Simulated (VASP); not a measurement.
Wanted: the native input for a VASP 6.6.1 run.

```yaml
Task: single point
Functional: PBE
Potentials_or_basis: VASP PAW PBE potentials, release 64 (Cs_sv, Br, F)
Cutoff: 520 eV
k_mesh: 6 × 6 × 4
Occupations: gaussian, width 0.02 eV
Spin: no spin polarisation
Dipole_correction: no
Further_INCAR_settings: ALGO = Fast; EDIFF = 1e-06; NBANDS = 23
```

The structure of CsBr2F lies in POSCAR:

```
CsBr2F
1.0
    4.2580128610      0.0543781836     -0.0196805385
    0.0543781836      4.2191651893      0.0855675588
   -0.0335775838      0.1459894946      7.1864788612
Cs Br F
1 2 1
Direct
    0.0198626679      0.0146363881     -0.0080403046
    0.5018441569      0.5028188253      0.3386928356
    0.4736769398      0.5030852814      0.6608249379
    0.5046162355      0.4794571678      0.0085225310
```

The cell comes from a database or a generator and needn't be the stable form of this composition.

The cell isn't the ideal one: all atoms moved at random, cell strained at random.

One way to write it, as run:

INCAR

```
  PREC = Accurate
  ENCUT = 520
  EDIFF = 1E-6
  ISMEAR = 0
  SIGMA = 0.02
  LREAL = F
  LASPH = T
  NELM = 100
  ALGO = Fast
  ISIF = 2
  LWAVE = F
  LCHARG = F
  GGA = PE
  NBANDS = 23
```

KPOINTS

```
regular mesh
0
Gamma
  6 6 4
```

Potentials or basis: VASP PAW PBE potentials, release 64 (Cs_sv, Br, F).

The run is started by

```console
$ cat potpaw_PBE.64/Cs_sv/POTCAR potpaw_PBE.64/Br/POTCAR potpaw_PBE.64/F/POTCAR > POTCAR
$ mpirun -np 1 vasp_std > vasp.out
```

Results of the run:

The pressure is 2.5 GPa and the largest force is 0.709 eV/Å. The band gap on the k mesh is 2.03 eV, indirect (least direct gap 2.08 eV).

Caveat: spin-orbit coupling is left out, which moves the levels of the heavy elements.

Run time: 2.3 min on 1 thread of Intel(R) Xeon(R) Platinum 8488C (Sapphire Rapids), with other jobs on the host, peak memory 0.37 GiB.
